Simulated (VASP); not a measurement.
# GaPt (P2_13) in VASP: a series of runs

Runs on GaPt. Level: r2SCAN. Tasks: single point.

Everything below comes from runs of VASP 6.6.1. Logs are shortened: lines on timing, memory, paths and dates and some standing lists are left out, and cuts for length are marked.

### 1 The cell of the first run

It takes space group P2_13 (No. 198, cubic). The conventional cell has a = 4.819 Å, b = 4.819 Å, c = 4.819 Å, α = 90.00°, β = 90.00°, γ = 90.00°. Ga (site symmetry 3) has 7 Pt at 2.56 to 2.61 Å and 6 Ga at 2.98 Å within 3.4 Å. Within 3.4 Å of Pt (site symmetry 3) lie 7 Ga at 2.56 to 2.61 Å and 6 Pt at 2.97 Å.

### 2 Single point, r2SCAN (13.99 Å³/atom)

POSCAR reads:

```
GaPt
1.0
    4.8187087588      0.0000000000      0.0000000000
    0.0000000000      4.8187087588      0.0000000000
    0.0000000000      0.0000000000      4.8187087588
Ga Pt
4 4
Direct
    0.0938799137      0.0938799137      0.0938799137
    0.4061200863      0.9061200863      0.5938799137
    0.9061200863      0.5938799137      0.4061200863
    0.5938799137      0.4061200863      0.9061200863
    0.4009385188      0.4009385188      0.4009385188
    0.0990614812      0.5990614812      0.9009385188
    0.5990614812      0.9009385188      0.0990614812
    0.9009385188      0.0990614812      0.5990614812
```

INCAR.step1 reads:

```
PREC     = Accurate       # precision mode
ENCUT    = 520            # plane-wave cutoff, eV
ISMEAR   = 0              # smearing method
SIGMA    = 0.1            # smearing width, eV
LREAL    = F              # projectors in reciprocal space
LASPH    = T              # aspherical terms in the spheres
NELM     = 60             # most SCF steps
NBANDS   = 56             # bands
GGA      = PE             # functional
ALGO     = Normal         # electronic algorithm
EDIFF    = 1E-4           # SCF threshold, eV
LWAVE    = T              # write WAVECAR
LCHARG   = F              # write CHGCAR
```

INCAR.step2 reads:

```
PREC     = Accurate       # precision mode
ENCUT    = 520            # plane-wave cutoff, eV
EDIFF    = 1E-6           # SCF threshold, eV
ISMEAR   = 0              # smearing method
SIGMA    = 0.1            # smearing width, eV
LREAL    = F              # projectors in reciprocal space
LASPH    = T              # aspherical terms in the spheres
NELM     = 60             # most SCF steps
ALGO     = Normal         # electronic algorithm
ISIF     = 2              # what is computed and relaxed
LWAVE    = F              # write WAVECAR
LCHARG   = F              # write CHGCAR
METAGGA  = R2SCAN         # meta-GGA
LMIXTAU  = T            
NBANDS   = 56             # bands
ISTART   = 1
```

KPOINTS reads:

```
regular mesh
0
Gamma
  8 8 8
```

Potentials or basis: VASP PAW PBE potentials, release 64 (Ga_d, Pt).

Started as:

```
> cat potpaw_PBE.64/Ga_d/POTCAR potpaw_PBE.64/Pt/POTCAR > POTCAR
> cp INCAR.step1 INCAR
> mpirun -np 1 vasp_std > vasp.out
> cp INCAR.step2 INCAR
> mpirun -np 1 vasp_std > vasp.out
```

OUTCAR:

```text
PREC = Accurate
   ENCUT = 520
   EDIFF = 1E-6
   ISMEAR = 0
   LREAL = F
   LASPH = T
   NELM = 60
   ISIF = 2
   METAGGA = R2SCAN
   ISTART = 1

 ion  position               nearest neighbor table
   1  0.094  0.094  0.094-   6 2.56   7 2.56   8 2.56   5 2.56   6 2.61   8 2.61   7 2.61
   2  0.406  0.906  0.594-   5 2.56   7 2.56   8 2.56   6 2.56   7 2.61   5 2.61   8 2.61
   3  0.906  0.594  0.406-   5 2.56   6 2.56   8 2.56   7 2.56   8 2.61   6 2.61   5 2.61
   4  0.594  0.406  0.906-   5 2.56   6 2.56   7 2.56   8 2.56   6 2.61   5 2.61   7 2.61
   5  0.401  0.401  0.401-   2 2.56   3 2.56   4 2.56   1 2.56   2 2.61   4 2.61   3 2.61   6 2.97
                             7 2.97   8 2.97   6 2.97   7 2.97   8 2.97
   6  0.099  0.599  0.901-   1 2.56   3 2.56   4 2.56   2 2.56   3 2.61   1 2.61   4 2.61   8 2.97
                             5 2.97   5 2.97   8 2.97   7 2.97   7 2.97
   7  0.599  0.901  0.099-   1 2.56   2 2.56   4 2.56   3 2.56   4 2.61   2 2.61   1 2.61   8 2.97
                             5 2.97   8 2.97   5 2.97   6 2.97   6 2.97
   8  0.901  0.099  0.599-   1 2.56   2 2.56   3 2.56   4 2.56   2 2.61   1 2.61   3 2.61   7 2.97
                             5 2.97   7 2.97   6 2.97   6 2.97   5 2.97

  LATTYP: Found a simple cubic cell.
 ALAT       =     4.8187087588

  Lattice vectors:

 A1 = (   4.8187087588,   0.0000000000,   0.0000000000)
 A2 = (   0.0000000000,   4.8187087588,   0.0000000000)
 A3 = (   0.0000000000,   0.0000000000,   4.8187087588)

Analysis of symmetry for initial positions (statically):
=====================================================================
 Subroutine PRICEL returns:
 Original cell was already a primitive cell.

 Routine SETGRP: Setting up the symmetry group for a
 simple cubic supercell.

 Subroutine GETGRP returns: Found 12 space group operations
 (whereof  3 operations were pure point group operations)
 out of a pool of 48 trial point group operations.

The static configuration has the point symmetry C_3 .
 The point group associated with its full space group is T   .

Analysis of symmetry for dynamics (positions and initial velocities):
=====================================================================
 Subroutine PRICEL returns:
 Original cell was already a primitive cell.

 Routine SETGRP: Setting up the symmetry group for a
 simple cubic supercell.

 Subroutine GETGRP returns: Found 12 space group operations
 (whereof  3 operations were pure point group operations)
 out of a pool of 48 trial point group operations.

The dynamic configuration has the point symmetry C_3 .
[... 114 lines left out ...]
   EDIFFG = 0.1E-04   stopping-criterion for IOM
   NSW    =      0    number of steps for IOM
   IBRION =     -1    ionic relax: 0-MD 1-quasi-New 2-CG
   NFREE  =      0    steps in history (QN), initial steepest desc. (CG)
   ISIF   =      2    stress and relaxation
   ISYM   =      2    0-nonsym 1-usesym 2-fastsym
   POTIM  = 0.5000    time-step for ionic-motion
   TEBEG  =    0.0;   TEEND  =   0.0 temperature during run
   PSTRESS=    0.0 pullay stress
   NELECT =      92.0000    total number of electrons
   NUPDOWN=      -1.0000    fix difference up-down
   EMIN   =  10.00;   EMAX   =-10.00  energy-range for DOS
   EFERMI =   0.00;   METHOD = LEGACY
   ISMEAR =     0;   SIGMA  =   0.10  broadening in eV -4-tet -1-fermi 0-gaus
   EFERMI_NEDOS =   21; number of points for ismear=-14 and -15
   IALGO  =     38    algorithm
   IMIX   =      4    mixing-type and parameters
     AMIX     =   0.40;   BMIX     =  1.00
     AMIX_MAG =   1.60;   BMIX_MAG =  1.00
  volume/ion in A,a.u.               =      13.99        94.38
  Fermi-wavevector in a.u.,A,eV,Ry     =   1.533699  2.898271 32.004062  2.352232
  Thomas-Fermi vector in A             =   2.640730
   LORBIT       =      0    0 simple, 1 ext, 2 COOP (PROOUT), +10 PAW based schemes
   METAGGA = R2SCAN    functional components
   LHFCALC =     F    Hartree Fock is set to
   AEXX    =    0.0000 exact exchange contribution
   IVDW    =     0    specifies the selected vdW correction
   LEPSILON=     F    determine dielectric tensor
   LRPA    =     F    only Hartree local field effects (RPA)
 non-spin polarized calculation
 Gauss-broadening in eV      SIGMA  =   0.10
  energy-cutoff  :      520.00
  volume of cell :      111.89
 maximum number of plane-waves:      3036
   NGX = 17   NGY = 17   NGZ = 17

 number of electron      92.0000009 magnetization

 Free energy of the ion-electron system (eV)
  ---------------------------------------------------
  ext. energy  EPLUGINS =         0.00000000
  ---------------------------------------------------
  free energy    TOTEN  =      -256.89482331 eV

  energy without entropy =     -256.88595902  energy(sigma->0) =     -256.89039116

 E-fermi :  10.4890     XC(G=0): -14.5922

 val. band max:       10.4409930689   @ k =   0.3750   0.3750   0.0000
 cond. band min:      10.4977007773   @ k =   0.1250   0.1250   0.1250
 fundamental gap:      0.0567077084
 Fermi energy:        10.4889768890

 k-point     1 :       0.0000    0.0000    0.0000
  band No.  band energies     occupation
      1      -5.2168      2.00000
      2      -5.2168      2.00000
      3      -5.2168      2.00000
      4      -5.1958      2.00000
      5      -5.1958      2.00000
      6      -5.1958      2.00000
[... 1405 lines left out ...]
     55      16.6177      0.00000
     56      17.6593      0.00000

 [... further k-points ...]
[... 5 lines left out ...]
  --------------------------------------------------------------------------------------
  -------------------------------------------------------------------------------------
  Total       10.1708370     10.1708370     10.1708370      0.0000000      0.0000000     -0.0000000
  in kB      145.6381790    145.6381790    145.6381790      0.0000000      0.0000000     -0.0000000
  external PRESSURE =     145.6381790 kB  Pullay stress =       0.0000000 kB

 VOLUME and BASIS-vectors are now :
 -----------------------------------------------------------------------------
  energy-cutoff  :      520.00
  volume of cell :      111.89
      direct lattice vectors                 reciprocal lattice vectors
     4.818708759  0.000000000  0.000000000     0.207524474  0.000000000  0.000000000
     0.000000000  4.818708759  0.000000000     0.000000000  0.207524474  0.000000000
     0.000000000  0.000000000  4.818708759     0.000000000  0.000000000  0.207524474

 POSITION                                       TOTAL-FORCE (eV/Angst)
 -----------------------------------------------------------------------------------
      0.45238      0.45238      0.45238        -0.010382     -0.010382     -0.010382
      1.95697      4.36633      2.86173         0.010382      0.010382     -0.010382
      4.36633      2.86173      1.95697         0.010382     -0.010382      0.010382
      2.86173      1.95697      4.36633        -0.010382      0.010382      0.010382
      1.93201      1.93201      1.93201         0.002701      0.002701      0.002701
      0.47735      2.88670      4.34136        -0.002701     -0.002701      0.002701
      2.88670      4.34136      0.47735        -0.002701      0.002701     -0.002701
      4.34136      0.47735      2.88670         0.002701     -0.002701     -0.002701
 -----------------------------------------------------------------------------------
    total drift:                                0.000000      0.000000      0.000000

  FREE ENERGIE OF THE ION-ELECTRON SYSTEM (eV)
  ---------------------------------------------------
  free  energy   TOTEN  =      -256.8948233070 eV

  energy  without entropy=     -256.8859590186  energy(sigma->0) =     -256.89039116
```

OUTCAR.step1:

```text
PREC = Accurate
   ENCUT = 520
   ISMEAR = 0
   LREAL = F
[... 1666 lines left out ...]
      1.93201      1.93201      1.93201        -0.001395     -0.001395     -0.001395
      0.47735      2.88670      4.34136         0.001395      0.001395     -0.001395
      2.88670      4.34136      0.47735         0.001395     -0.001395      0.001395
      4.34136      0.47735      2.88670        -0.001395      0.001395      0.001395
 -----------------------------------------------------------------------------------
    total drift:                                0.000000      0.000000      0.000000

  FREE ENERGIE OF THE ION-ELECTRON SYSTEM (eV)
  ---------------------------------------------------
  free  energy   TOTEN  =       -40.3486071854 eV

  energy  without entropy=      -40.3398275559  energy(sigma->0) =      -40.34421737
```

OSZICAR.step1:

```text
N       E                     dE             d eps       ncg     rms          rms(c)
DAV:   1     0.107438520179E+04    0.10744E+04   -0.39719E+04  5848   0.295E+03
DAV:   2     0.154190103985E+03   -0.92020E+03   -0.87468E+03  5088   0.821E+02
DAV:   3    -0.305479372259E+02   -0.18474E+03   -0.17438E+03  5696   0.228E+02
DAV:   4    -0.417136390507E+02   -0.11166E+02   -0.10938E+02  5952   0.589E+01
DAV:   5    -0.421025703104E+02   -0.38893E+00   -0.38849E+00  6840   0.111E+01    0.231E+01
DAV:   6    -0.405980634641E+02    0.15045E+01   -0.47125E+00  5656   0.111E+01    0.108E+01
DAV:   7    -0.403952111368E+02    0.20285E+00   -0.33429E-01  7480   0.717E+00    0.494E+00
DAV:   8    -0.403495530808E+02    0.45658E-01   -0.10008E-01  6512   0.155E+00    0.480E-01
DAV:   9    -0.403485917798E+02    0.96130E-03   -0.12429E-02  6200   0.127E+00    0.142E-01
DAV:  10    -0.403486081483E+02   -0.16369E-04   -0.14611E-03  5912   0.326E-01    0.484E-02
DAV:  11    -0.403486071854E+02    0.96292E-06   -0.23079E-04  3896   0.155E-01
   1 F= -.40348607E+02 E0= -.40344217E+02  d E =-.877963E-02
```

Run time: 19 min. Hardware: 1 thread of Intel Xeon 8259CL, shared host; peak memory 0.36 GiB.

What came out:

- Free energy: -256.8948 eV
- Pressure: 14.6 GPa
- Largest force: 0.018 eV/Å
- Band gap on the k mesh: zero (bands 46 and 47 overlap by 1.28 eV)

Forces in eV/Å, atoms in the order of the input:
```
Ga  -0.010 -0.010 -0.010
Ga   0.010  0.010 -0.010
Ga   0.010 -0.010  0.010
Ga  -0.010  0.010  0.010
Pt   0.003  0.003  0.003
Pt  -0.003 -0.003  0.003
Pt  -0.003  0.003 -0.003
Pt   0.003 -0.003 -0.003
```

Caveat: the cell stands under pressure; the PAW data sets were made with another functional, which shifts forces and pressure a little; spin-orbit coupling is left out, which moves the levels of the heavy elements.

### 3 Single point, r2SCAN

This run uses another cell than the first one, of 14.88 Å³/atom.

POSCAR reads:

```
GaPt
1.0
    4.9191272885      0.0000000000      0.0000000000
    0.0000000000      4.9191272885      0.0000000000
    0.0000000000      0.0000000000      4.9191272885
Ga Pt
4 4
Direct
    0.0928160875      0.0928160875      0.0928160875
    0.4071839125      0.9071839125      0.5928160875
    0.9071839125      0.5928160875      0.4071839125
    0.5928160875      0.4071839125      0.9071839125
    0.3991671689      0.3991671689      0.3991671689
    0.1008328311      0.6008328311      0.8991671689
    0.6008328311      0.8991671689      0.1008328311
    0.8991671689      0.1008328311      0.6008328311
```

INCAR.step1 reads:

```
SYSTEM = GaPt
  ALGO = Normal
  EDIFF = 1E-4
  ENCUT = 520
  GGA = PE
  ISMEAR = 0
  LASPH = .True.
  LCHARG = .False.
  LREAL = .False.
  LWAVE = .True.
  NBANDS = 56
  NELM = 100
  PREC = Accurate
  SIGMA = 0.1
```

INCAR.step2 reads:

```
SYSTEM = GaPt
  ALGO = Normal
  EDIFF = 1E-6
  ENCUT = 520
  ISIF = 2
  ISMEAR = 0
  ISTART = 1
  LASPH = .True.
  LCHARG = .False.
  LMIXTAU = .True.
  LREAL = .False.
  LWAVE = .False.
  METAGGA = R2SCAN
  NBANDS = 56
  NELM = 100
  PREC = Accurate
  SIGMA = 0.1
```

KPOINTS reads:

```
k-points
0
Gamma
  8 8 8
  0 0 0
```

Potentials or basis: VASP PAW PBE potentials, release 64 (Ga_d, Pt).

Started as:

```
> cat potpaw_PBE.64/Ga_d/POTCAR potpaw_PBE.64/Pt/POTCAR > POTCAR
> cp INCAR.step1 INCAR
> mpirun -np 1 vasp_std > vasp.out
> cp INCAR.step2 INCAR
> mpirun -np 1 vasp_std > vasp.out
```

Wall time 22 min (1 thread of Intel Xeon 8259CL, shared host); peak memory 0.41 GiB.

Results (log left out):

- Free energy: -257.2074 eV
- Pressure: 0.4 GPa
- Largest force: 0.008 eV/Å
- Band gap on the k mesh: zero (bands 46 and 47 overlap by 1.26 eV)

Forces in eV/Å, atoms in the order of the input:
```
Ga   0.004  0.004  0.004
Ga  -0.004 -0.004  0.004
Ga  -0.004  0.004 -0.004
Ga   0.004 -0.004 -0.004
Pt  -0.002 -0.002 -0.002
Pt   0.002  0.002 -0.002
Pt   0.002 -0.002  0.002
Pt  -0.002  0.002  0.002
```

Levels at points of the mesh, in eV from the Fermi level:
| k point | band 44 | band 45 | band 46 | band 47 | band 48 | band 49 |
| --- | --- | --- | --- | --- | --- | --- |
| (0.00, 0.00, 0.00) | -1.56 | -0.20 | -0.20 | -0.20 | 3.51 | 3.51 |
| (0.50, 0.00, 0.00) | -1.54 | -0.67 | -0.67 | 1.37 | 1.37 | 2.14 |
| (0.50, 0.50, 0.00) | -2.16 | 0.37 | 0.37 | 0.92 | 0.92 | 2.75 |
| (0.50, 0.50, 0.50) | -2.38 | -0.89 | -0.89 | -0.89 | -0.89 | 6.03 |

Caveat: the PAW data sets were made with another functional, which shifts forces and pressure a little; spin-orbit coupling is left out, which moves the levels of the heavy elements.
